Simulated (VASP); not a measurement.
# Gap, carriers and strain in HfS2 (P-3m1), part 6 of 10

Wanted: where the band edges of HfS2 lie, how heavy the carriers are and how strain moves the gap. The start is a computed cell from the Materials Project.

VASP 6.6.1, plane waves and PAW; the level of theory is named at each step.

So far, least gap on mesh and path (eV): step 3 (bands on a dense mesh, PBE) 1.17; step 5 (bands with spin-orbit coupling, PBE, spin-orbit coupling) 1.11; step 8 (bands on the mesh of the strain series, PBE) 1.17.

**9. Strained cell, atoms relaxed, strain hydrostatic -0.5 %**

Level of this step: PBE; plane waves and PAW (Hf_pv, S) (VASP).

Strain can move atoms inside the cell where symmetry leaves them free, so a relaxation comes before the gap is read.

INCAR

```
SYSTEM = HfS2
PREC = Accurate
ENCUT = 400
EDIFF = 1E-06
NELM = 100
ISMEAR = 0
SIGMA = 0.02
LREAL = .FALSE.
ALGO = Normal
GGA = PE
NBANDS = 17
LASPH = .TRUE.
LORBIT = 11
LWAVE = .FALSE.
LCHARG = .FALSE.
KPAR = 4
IBRION = 2
NSW = 30
ISIF = 2
EDIFFG = -0.003
```

POSCAR

```
HfS2
1.0
    3.6214656800      0.0000000000      0.0000000000
   -1.8107328400      3.1362817900      0.0000000000
    0.0000000000      0.0000000000      6.0252841900
Hf S
1 2
Direct
    0.0000000000      0.0000000000      0.0000000000
    0.6666670000      0.3333330000      0.7618284402
    0.3333330000      0.6666670000      0.2381715598
```

KPOINTS

```
Automatic mesh
0
Gamma
8 8 6
0 0 0
```

PAW data sets: Hf_pv and S (PBE family, release 64).

On the command line:

```bash
> mpirun -np 4 vasp_std
```

Output:

```text
[... set-up lines as in an earlier step ...]
 entering main loop
       N       E                     dE             d eps       ncg     rms          rms(c)
DAV:   1     0.821780038550E+02    0.82178E+02   -0.96130E+03  1708   0.932E+02
DAV:   2    -0.200883574598E+02   -0.10227E+03   -0.99785E+02  2264   0.220E+02
DAV:   3    -0.246449183223E+02   -0.45566E+01   -0.45450E+01  2264   0.426E+01
DAV:   4    -0.247005865361E+02   -0.55668E-01   -0.55642E-01  2445   0.546E+00
DAV:   5    -0.247017690820E+02   -0.11825E-02   -0.11824E-02  2351   0.723E-01    0.501E+01
DAV:   6    -0.230004064872E+02    0.17014E+01   -0.47289E+00  1963   0.105E+01    0.371E+01
DAV:   7    -0.229674117772E+02    0.32995E-01   -0.17307E+00  2327   0.758E+00    0.341E+00
DAV:   8    -0.229040644843E+02    0.63347E-01   -0.29785E-01  2054   0.309E+00    0.182E+00
DAV:   9    -0.229012135922E+02    0.28509E-02   -0.27038E-02  2291   0.998E-01    0.749E-01
DAV:  10    -0.229013260629E+02   -0.11247E-03   -0.29906E-03  2200   0.291E-01    0.364E-01
DAV:  11    -0.229013988654E+02   -0.72803E-04   -0.14842E-04  2218   0.837E-02    0.164E-01
DAV:  12    -0.229013984776E+02    0.38789E-06   -0.29346E-05  2200   0.299E-02    0.286E-02
DAV:  13    -0.229014013063E+02   -0.28287E-05   -0.63564E-06  2060   0.145E-02    0.954E-03
DAV:  14    -0.229014015708E+02   -0.26449E-06   -0.77097E-07  1791   0.556E-03
   1 F= -.22901402E+02 E0= -.22901402E+02  d E =-.229014E+02
 curvature:   0.00 expect dE= 0.000E+00 dE for cont linesearch  0.000E+00
 trial: gam= 0.00000 g(F)=  0.316E-02 g(S)=  0.000E+00 ort = 0.000E+00 (trialstep = 0.100E+01)
 search vector abs. value=  0.316E-02
 bond charge predicted
       N       E                     dE             d eps       ncg     rms          rms(c)
DAV:   1    -0.229030805458E+02   -0.16792E-02   -0.16245E-01  1718   0.184E+00    0.487E-01
DAV:   2    -0.229036239068E+02   -0.54336E-03   -0.71341E-03  2205   0.477E-01    0.293E-01
DAV:   3    -0.229036016163E+02    0.22291E-04   -0.13088E-04  2280   0.727E-02    0.118E-01
DAV:   4    -0.229035983054E+02    0.33109E-05   -0.32576E-05  2181   0.285E-02    0.353E-02
DAV:   5    -0.229035979109E+02    0.39443E-06   -0.10173E-06  1385   0.668E-03
   2 F= -.22903598E+02 E0= -.22903598E+02  d E =-.219634E-02
[...]
3 F= -.22904006E+02 E0= -.22904006E+02  d E =-.260426E-02
 curvature:  -0.83 expect dE=-0.989E-06 dE for cont linesearch -0.989E-06
 ZBRENT: interpolating
 opt :   1.6617  next Energy=   -22.904007 (dE=-0.261E-02)
 bond charge predicted
       N       E                     dE             d eps       ncg     rms          rms(c)
DAV:   1    -0.229040062427E+02   -0.11563E-06   -0.17550E-04  1736   0.601E-02    0.163E-02
DAV:   2    -0.229040069087E+02   -0.66601E-06   -0.72797E-06  2177   0.155E-02
   4 F= -.22904007E+02 E0= -.22904007E+02  d E =-.260534E-02
 curvature:  -0.84 expect dE=-0.280E-07 dE for cont linesearch -0.280E-07
 trial: gam=-0.00324 g(F)=  0.334E-07 g(S)=  0.000E+00 ort = 0.103E-04 (trialstep = 0.113E+01)
 search vector abs. value=  0.100E-09
 reached required accuracy - stopping structural energy minimisation
```

Run time: 25 s. Hardware: 4 MPI ranks of Intel Xeon Platinum 8488C (Sapphire Rapids), shared host; peak memory 0.72 GiB.

Parts of OUTCAR (step 9):

```text
   ENCUT  =  400.0 eV  29.40 Ry    5.42 a.u.   5.91  5.91  9.83*2*pi/ulx,y,z

   NELECT =      22.0000    total number of electrons

 E-fermi :   3.1728

 k-point     1 :       0.0000    0.0000    0.0000
  band No.  band energies     occupation
    ...
      7       0.3428      2.00000
      8       0.3428      2.00000
      9       2.9593      2.00000
     10       3.0029      2.00000
     11       3.0029      2.00000
     12       5.0654      0.00000
     13       5.0654      0.00000
     14       5.6459      0.00000
     15       8.5223      0.00000
     16       8.5223      0.00000
    ...

  Total        0.5342260      0.5342262      0.5048502      0.0000000      0.0000000      0.0000000
  in kB       12.5071581     12.5071622     11.8194198      0.0000000      0.0000000      0.0000000
  external PRESSURE =      12.2779134 kB  Pullay stress =       0.0000000 kB

 POSITION                                       TOTAL-FORCE (eV/Angst)
 -----------------------------------------------------------------------------------
      0.00000      0.00000      0.00000         0.000000      0.000000      0.000000
      1.81073      1.04543      4.57572        -0.000000     -0.000000     -0.000589
     -0.00000      2.09086      1.44956         0.000000      0.000000      0.000589
 -----------------------------------------------------------------------------------
    total drift:                                0.000000      0.000000      0.000000

  FREE ENERGIE OF THE ION-ELECTRON SYSTEM (eV)
  ---------------------------------------------------
  free  energy   TOTEN  =       -22.9040069087 eV

  energy  without entropy=      -22.9040069087  energy(sigma->0) =      -22.90400691

[... 4 parts as in an earlier step ...]

[... 13 further parts left out ...]
```

Step by step:

| step | energy less that of the first step (eV) | largest force (eV/Å) |
| --- | --- | --- |
| 1 | 0.0000 | 0.1810 |
| 2 | -0.0022 | 0.0717 |
| 3 | -0.0026 | 0.0035 |
| 4 | -0.0026 | 0.0006 |

The atoms that moved most (Å):

| atom | dx | dy | dz | length |
| --- | --- | --- | --- | --- |
| S3 | 0.000 | 0.000 | 0.015 | 0.015 |
| S2 | 0.000 | 0.000 | -0.015 | 0.015 |

The relaxed structure:

```cif
data_structure
_symmetry_space_group_name_H-M 'P 1'
_symmetry_Int_Tables_number 1
_cell_length_a 3.6215
_cell_length_b 3.6215
_cell_length_c 6.0253
_cell_angle_alpha 90.000
_cell_angle_beta 90.000
_cell_angle_gamma 120.000
_cell_volume 68.43
loop_
_atom_site_label
_atom_site_type_symbol
_atom_site_fract_x
_atom_site_fract_y
_atom_site_fract_z
_atom_site_occupancy
Hf1 Hf 0.00000 0.00000 0.00000 1
S2 S 0.66667 0.33333 0.75942 1
S3 S 0.33333 0.66667 0.24058 1
```

Numbers from this step:

- SCF cycles: 26
- bands: 17
- free energy (TOTEN): -22.90 eV
- Fermi energy: 3.173 eV
- pressure: 1.228 GPa
- valence top at k: 0, 0, 0
- gap on the k-mesh: 1.125 eV
- least direct gap on the k-mesh: 1.912 eV

The relaxation ends 0.9 meV an atom lower, with a largest force of 5.9e-4 eV/Å.

**10. Bands of the strained cell, strain hydrostatic -0.5 %**

The gap is read at the strained, relaxed geometry.

Changes to INCAR since step 9:

```diff
@@ -10,3 +10,3 @@
 GGA = PE
-NBANDS = 17
+NBANDS = 24
 LASPH = .TRUE.
@@ -16,5 +16,2 @@
 KPAR = 4
-IBRION = 2
-NSW = 30
 ISIF = 2
-EDIFFG = -0.003
```

POSCAR

```
HfS2
1.0
    3.6214656800      0.0000000000      0.0000000000
   -1.8107328400      3.1362817900      0.0000000000
    0.0000000000      0.0000000000      6.0252841900
Hf S
1 2
Direct
    0.0000000000      0.0000000000      0.0000000000
    0.6666670000      0.3333330000      0.7594203162
    0.3333330000      0.6666670000      0.2405796838
```

KPOINTS is that of step 9.

KPOINTS_OPT

```
Line mode
16
Line-mode
Reciprocal
  0.00000000   0.00000000   0.00000000 GAMMA
  0.50000000   0.00000000   0.00000000 M

  0.50000000   0.00000000   0.00000000 M
  0.33333333   0.33333333   0.00000000 K

  0.33333333   0.33333333   0.00000000 K
  0.00000000   0.00000000   0.00000000 GAMMA

  0.00000000   0.00000000   0.00000000 GAMMA
  0.00000000   0.00000000   0.50000000 A

  0.00000000   0.00000000   0.50000000 A
  0.50000000   0.00000000   0.50000000 L

  0.50000000   0.00000000   0.50000000 L
  0.33333333   0.33333333   0.50000000 H

  0.33333333   0.33333333   0.50000000 H
  0.00000000   0.00000000   0.50000000 A

  0.50000000   0.00000000   0.50000000 L
  0.50000000   0.00000000   0.00000000 M

  0.33333333   0.33333333   0.00000000 K
  0.33333333   0.33333333   0.50000000 H
```

On the command line:

```bash
> mpirun -np 4 vasp_std
```

Output:

```text
[... set-up lines as in an earlier step ...]
 entering main loop
       N       E                     dE             d eps       ncg     rms          rms(c)
DAV:   1     0.780981409832E+02    0.78098E+02   -0.88224E+03  2408   0.657E+02
DAV:   2    -0.198576444193E+02   -0.97956E+02   -0.93767E+02  2984   0.180E+02
DAV:   3    -0.246560351382E+02   -0.47984E+01   -0.47758E+01  3208   0.336E+01
DAV:   4    -0.247134572287E+02   -0.57422E-01   -0.57413E-01  2888   0.435E+00
DAV:   5    -0.247145246977E+02   -0.10675E-02   -0.10675E-02  3376   0.565E-01    0.493E+01
DAV:   6    -0.229986801043E+02    0.17158E+01   -0.30971E+00  2736   0.748E+00    0.361E+01
DAV:   7    -0.229686131679E+02    0.30067E-01   -0.12534E+00  2968   0.565E+00    0.420E+00
DAV:   8    -0.229084928307E+02    0.60120E-01   -0.23665E-01  2808   0.228E+00    0.143E+00
DAV:   9    -0.229036197459E+02    0.48731E-02   -0.27201E-02  3024   0.827E-01    0.718E-01
DAV:  10    -0.229039261123E+02   -0.30637E-03   -0.48603E-03  2896   0.292E-01    0.449E-01
DAV:  11    -0.229039962922E+02   -0.70180E-04   -0.12024E-04  3112   0.607E-02    0.844E-02
DAV:  12    -0.229040034185E+02   -0.71263E-05   -0.26931E-05  3016   0.242E-02    0.199E-02
DAV:  13    -0.229040065709E+02   -0.31524E-05   -0.60819E-06  3104   0.104E-02    0.602E-03
DAV:  14    -0.229040069388E+02   -0.36792E-06   -0.60706E-07  2568   0.372E-03
   1 F= -.22904007E+02 E0= -.22904007E+02  d E =-.260999E-30
 Start KPOINTS_OPT (optional k-point list driver)
k-point batch [1-50\144]
       N       E                     dE             ncg
DAV:   1    -0.470108647991E+04   -0.27289E+05     2424
DAV:   2    -0.942195722561E+04   -0.47209E+04     3064
DAV:   3    -0.964297053231E+04   -0.22101E+03     3200
DAV:   4    -0.964568561174E+04   -0.27151E+01     2928
DAV:   5    -0.964573655434E+04   -0.50943E-01     3344
DAV:   6    -0.964573782594E+04   -0.12716E-02     3016
DAV:   7    -0.964573786309E+04   -0.37156E-04     3296
DAV:   8    -0.964573786412E+04   -0.10249E-05     2096
DAV:   9    -0.964573786429E+04   -0.17681E-06     2344
[...]
k-point batch [101-144\144]
       N       E                     dE             ncg
DAV:   1    -0.472865222624E+02   -0.31106E+05     2120
DAV:   2    -0.415510977390E+04   -0.41078E+04     2728
DAV:   3    -0.434202933187E+04   -0.18692E+03     2816
DAV:   4    -0.434428126706E+04   -0.22519E+01     2584
DAV:   5    -0.434432386534E+04   -0.42598E-01     2904
DAV:   6    -0.434432492459E+04   -0.10593E-02     2600
DAV:   7    -0.434432495518E+04   -0.30590E-04     2912
DAV:   8    -0.434432495602E+04   -0.83276E-06     1832
```

Elapsed: 37 s, on 4 MPI ranks; peak memory 0.88 GiB.

OUTCAR, selected parts (step 10):

```text
   NELECT =      22.0000    total number of electrons

 E-fermi :   3.1597

 k-point     1 :       0.0000    0.0000    0.0000
  band No.  band energies     occupation
    ...
      7       0.3427      2.00000
      8       0.3427      2.00000
      9       2.9592      2.00000
     10       3.0028      2.00000
     11       3.0028      2.00000
     12       5.0653      0.00000
     13       5.0654      0.00000
     14       5.6457      0.00000
     15       8.5222      0.00000
     16       8.5222      0.00000
    ...

  Total        0.5345234      0.5345236      0.5049288      0.0000000      0.0000000      0.0000000
  in kB       12.5141203     12.5141244     11.8212591      0.0000000      0.0000000      0.0000000
  external PRESSURE =      12.2831679 kB  Pullay stress =       0.0000000 kB

 POSITION                                       TOTAL-FORCE (eV/Angst)
 -----------------------------------------------------------------------------------
      0.00000      0.00000      0.00000         0.000000      0.000000      0.000000
      1.81073      1.04543      4.57572         0.000000      0.000000     -0.000270
     -0.00000      2.09086      1.44956        -0.000000      0.000000      0.000270
 -----------------------------------------------------------------------------------
    total drift:                                0.000000      0.000000      0.000000

  FREE ENERGIE OF THE ION-ELECTRON SYSTEM (eV)
  ---------------------------------------------------
  free  energy   TOTEN  =       -22.9040069388 eV

  energy  without entropy=      -22.9040069388  energy(sigma->0) =      -22.90400694

[... 7 parts as in an earlier step ...]

[... 10 further parts left out ...]
```

This step gave:

```
SCF cycles                        : 14
bands                             : 24
Fermi energy                      : 3.160 eV
least gap on mesh and path        : 1.120 eV
least direct gap on mesh and path : 1.912 eV
valence top at k                  : 0.06667, 0.06667, 0
```

Electronic bands along the path, in eV, zero at the valence-band top; v1 is the highest filled band, c1 the lowest empty one:

| point | v4 | v3 | v2 | v1 | c1 | c2 | c3 | c4 |
| --- | --- | --- | --- | --- | --- | --- | --- | --- |
| Γ | -2.66 | -0.05 | 0.00 | 0.00 | 2.06 | 2.06 | 2.64 | 5.51 |
| 0.47 of the way | -2.42 | -2.41 | -0.89 | -0.32 | 1.73 | 3.20 | 3.43 | 5.41 |
| M | -2.43 | -2.39 | -1.81 | -1.20 | 1.28 | 4.14 | 4.20 | 6.31 |
| 0.47 of the way | -2.40 | -2.25 | -2.10 | -1.62 | 2.11 | 3.89 | 3.95 | 5.74 |
| K | -3.44 | -2.07 | -2.07 | -1.62 | 2.70 | 3.76 | 3.76 | 5.74 |
| 0.53 of the way | -2.84 | -2.24 | -1.47 | -0.42 | 2.26 | 2.75 | 3.91 | 5.04 |
| Γ | -2.66 | -0.05 | 0.00 | 0.00 | 2.06 | 2.06 | 2.64 | 5.51 |
| 0.47 of the way | -2.65 | -0.76 | -0.05 | -0.05 | 2.04 | 2.04 | 2.82 | 5.66 |
| A | -2.63 | -1.69 | -0.11 | -0.11 | 2.03 | 2.03 | 2.93 | 5.86 |
| 0.47 of the way | -2.43 | -2.10 | -0.89 | -0.78 | 1.66 | 3.25 | 3.82 | 4.99 |
| L | -2.51 | -2.31 | -1.00 | -0.90 | 1.12 | 4.13 | 4.23 | 5.83 |
| 0.53 of the way | -2.53 | -2.36 | -1.83 | -1.23 | 2.00 | 3.84 | 3.90 | 5.59 |
| H | -3.59 | -2.07 | -1.78 | -1.78 | 2.86 | 3.42 | 3.42 | 6.30 |
| 0.53 of the way | -2.54 | -1.94 | -1.52 | -0.74 | 2.45 | 2.48 | 4.16 | 5.20 |
| A | -2.63 | -1.69 | -0.11 | -0.11 | 2.03 | 2.03 | 2.93 | 5.86 |
| jump to L | -2.51 | -2.31 | -1.00 | -0.90 | 1.12 | 4.13 | 4.23 | 5.83 |
| 0.47 of the way | -2.46 | -2.34 | -1.29 | -1.09 | 1.21 | 4.13 | 4.21 | 5.87 |
| M | -2.43 | -2.39 | -1.81 | -1.20 | 1.28 | 4.14 | 4.20 | 6.31 |
| jump to K | -3.44 | -2.07 | -2.07 | -1.62 | 2.70 | 3.76 | 3.76 | 5.74 |
| 0.47 of the way | -3.51 | -1.93 | -1.93 | -1.81 | 2.78 | 3.60 | 3.60 | 5.98 |
| H | -3.59 | -2.07 | -1.78 | -1.78 | 2.86 | 3.42 | 3.42 | 6.30 |

Of the projections kept (Hf, S), the largest for each band there; the rest of the weight can lie on other orbitals:

| point | v4 | v3 | v2 | v1 | c1 | c2 | c3 | c4 |
| --- | --- | --- | --- | --- | --- | --- | --- | --- |
| Γ | S 0.54 | S 0.98 | S 0.93 | S 0.93 | Hf 0.98 | Hf 0.98 | Hf 0.90 | Hf 0.64 |
| M | S 0.64 | S 0.59 | S 0.85 | S 0.82 | Hf 0.78 | Hf 1.00 | Hf 0.97 | Hf 0.89 |
| K | S 0.62 | S 0.72 | S 0.72 | S 0.77 | Hf 0.98 | Hf 0.78 | Hf 0.78 | Hf 0.88 |
| Γ | S 0.54 | S 0.98 | S 0.93 | S 0.93 | Hf 0.98 | Hf 0.98 | Hf 0.90 | Hf 0.64 |
| A | S 0.53 | S 0.96 | S 0.94 | S 0.94 | Hf 0.98 | Hf 0.98 | Hf 0.81 | Hf 0.62 |
| L | S 0.60 | S 0.66 | S 0.82 | S 0.85 | Hf 0.85 | Hf 1.00 | Hf 0.97 | Hf 0.61 |

Between step 8 and this run (strain hydrostatic -0.5 %) the value for the least gap on mesh and path moves from 1.17 eV to 1.12 eV.

**11. Strained cell, atoms relaxed, strain hydrostatic 0.5 %**

Changes to INCAR since step 10:

```diff
@@ -10,3 +10,3 @@
 GGA = PE
-NBANDS = 24
+NBANDS = 17
 LASPH = .TRUE.
@@ -16,2 +16,5 @@
 KPAR = 4
+IBRION = 2
+NSW = 30
 ISIF = 2
+EDIFFG = -0.003
```

POSCAR

```
HfS2
1.0
    3.6578623200      0.0000000000      0.0000000000
   -1.8289311600      3.1678022100      0.0000000000
    0.0000000000      0.0000000000      6.0858398100
Hf S
1 2
Direct
    0.0000000000      0.0000000000      0.0000000000
    0.6666670000      0.3333330000      0.7618284402
    0.3333330000      0.6666670000      0.2381715598
```

KPOINTS is that of step 10.

On the command line:

```bash
> mpirun -np 4 vasp_std
```

Output:

```text
[... set-up lines as in an earlier step ...]
 entering main loop
       N       E                     dE             d eps       ncg     rms          rms(c)
DAV:   1     0.793000757004E+02    0.79300E+02   -0.95490E+03  1724   0.929E+02
DAV:   2    -0.201596178122E+02   -0.99460E+02   -0.96620E+02  2231   0.215E+02
DAV:   3    -0.247419479992E+02   -0.45823E+01   -0.45710E+01  2274   0.425E+01
DAV:   4    -0.247969950452E+02   -0.55047E-01   -0.55017E-01  2434   0.543E+00
[...]
DAV:  12    -0.229097925292E+02   -0.29616E-05   -0.24954E-05  2232   0.268E-02    0.303E-02
DAV:  13    -0.229097953068E+02   -0.27777E-05   -0.68789E-06  2069   0.146E-02    0.767E-03
DAV:  14    -0.229097955283E+02   -0.22149E-06   -0.88475E-07  1846   0.606E-03
   1 F= -.22909796E+02 E0= -.22909796E+02  d E =-.229098E+02
[...]
2 F= -.22912063E+02 E0= -.22912063E+02  d E =-.226792E-02
[...]
3 F= -.22912584E+02 E0= -.22912584E+02  d E =-.278813E-02
[...]
4 F= -.22912586E+02 E0= -.22912586E+02  d E =-.279075E-02
[...]
reached required accuracy - stopping structural energy minimisation
```

Run time: 28 s. Hardware: 4 MPI ranks; peak memory 0.73 GiB; 1.8 min of CPU time.

Parts of OUTCAR (step 11):

```text
  Total       -0.1784130     -0.1784130      0.3782252      0.0000000      0.0000000     -0.0000000
  in kB       -4.0535082     -4.0535095      8.5932038      0.0000000      0.0000000     -0.0000000
  external PRESSURE =       0.1620620 kB  Pullay stress =       0.0000000 kB

 POSITION                                       TOTAL-FORCE (eV/Angst)
 -----------------------------------------------------------------------------------
      0.00000      0.00000      0.00000        -0.000000      0.000000      0.000000
      1.82893      1.05593      4.65168        -0.000000      0.000000      0.000029
     -0.00000      2.11187      1.43416         0.000000      0.000000     -0.000029
 -----------------------------------------------------------------------------------
    total drift:                                0.000000     -0.000000      0.000000

  FREE ENERGIE OF THE ION-ELECTRON SYSTEM (eV)
  ---------------------------------------------------
  free  energy   TOTEN  =       -22.9125862808 eV

  energy  without entropy=      -22.9125862808  energy(sigma->0) =      -22.91258628

[... 2 parts as in an earlier step ...]

[... 2 further parts left out ...]
[key lines of the parts left out:]
E-fermi :   2.8694
```

Relaxation path:

| step | energy less that of the first step (eV) | largest force (eV/Å) |
| --- | --- | --- |
| 1 | 0.0000 | 0.1807 |
| 2 | -0.0023 | 0.0780 |
| 3 | -0.0028 | 0.0053 |
| 4 | -0.0028 | 0.0000 |

The atoms that moved most (Å):

| atom | dx | dy | dz | length |
| --- | --- | --- | --- | --- |
| S2 | 0.000 | 0.000 | 0.015 | 0.015 |
| S3 | 0.000 | 0.000 | -0.015 | 0.015 |

Final coordinates:

```cif
data_structure
_symmetry_space_group_name_H-M 'P 1'
_symmetry_Int_Tables_number 1
_cell_length_a 3.6579
_cell_length_b 3.6579
_cell_length_c 6.0858
_cell_angle_alpha 90.000
_cell_angle_beta 90.000
_cell_angle_gamma 120.000
_cell_volume 70.52
loop_
_atom_site_label
_atom_site_type_symbol
_atom_site_fract_x
_atom_site_fract_y
_atom_site_fract_z
_atom_site_occupancy
Hf1 Hf 0.00000 0.00000 0.00000 1
S2 S 0.66667 0.33333 0.76434 1
S3 S 0.33333 0.66667 0.23566 1
```

The relaxation ends 0.9 meV an atom lower, with a largest force of 2.9e-5 eV/Å.

(Continued in part 7 of 10.)

[Lines on the potential files, build, host, timing and source positions are cut from VASP's logs without a mark.]

[Logs are printed without paths, hosts, clocks, repeated set-up lines and the standing remarks that a program may print on its own settings, such as how far it seeks lower states.]

[Hosts, paths, dates, database ids (printed as entryN), source tags and the programs' standing remarks are cut or masked in the printed files.]

[In band tables of VASP the shares of atoms and orbitals are scaled to a sum of 1 inside the atoms' spheres.]

[Gaps and slopes under strain along one axis are those of the sampled path and mesh points; where strain splits equal valleys, another of them can be the edge.]
